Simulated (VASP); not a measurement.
## AgRh: equation of state with PBEsol

The system is AgRh.

```xyz
2
Lattice="2.7776 0.0000 0.0000 -1.3888 2.4055 0.0000 0.0000 0.0000 4.8086" Properties=species:S:1:pos:R:3 pbc="T T T"
Ag    0.0000    0.0000    2.4043
Rh    1.3888    0.8018    0.0000
```

The cell comes from a database or a generator and needn't be the stable form of this composition.

| Item | Value |
| --- | --- |
| Program | VASP 6.6.1 |
| Task | equation of state |
| Functional | PBEsol |
| Potentials or basis | VASP PAW PBE potentials, release 64 (Ag, Rh_pv) |
| Cutoff | 520 eV |
| k mesh | 11 × 11 × 6 |
| Occupations | fermi-dirac, width 0.05 eV |
| Spin | no spin polarisation |
| Ladder | free |
| Further INCAR settings | ALGO = Normal; EDIFF = 1e-07; NBANDS = 20 |

```
Equilibrium volume                        : 15.02 Å³/atom (rough: see the caveat)
Bulk modulus at fixed shape and positions : 190 GPa (rough)
```

Energy against volume, from the lowest point:
```tsv
volume (Å³/atom)	energy (meV/atom)
15.100	0.00
15.421	5.72
15.743	18.30
16.064	36.90
16.385	60.71
16.707	89.04
17.028	121.29
```

All runs of the series together: 2.1 min on 1 thread of Intel(R) Xeon(R) Platinum 8488C (Sapphire Rapids) (shared host).

Caveat: the minimum lies near or beyond the end of the volumes run; the cell was scaled at fixed shape and fractional positions, which overstates the stiffness of a crystal with free parameters, most of all of layers and chains; the PAW data sets were made with another functional, which shifts forces and pressure a little.
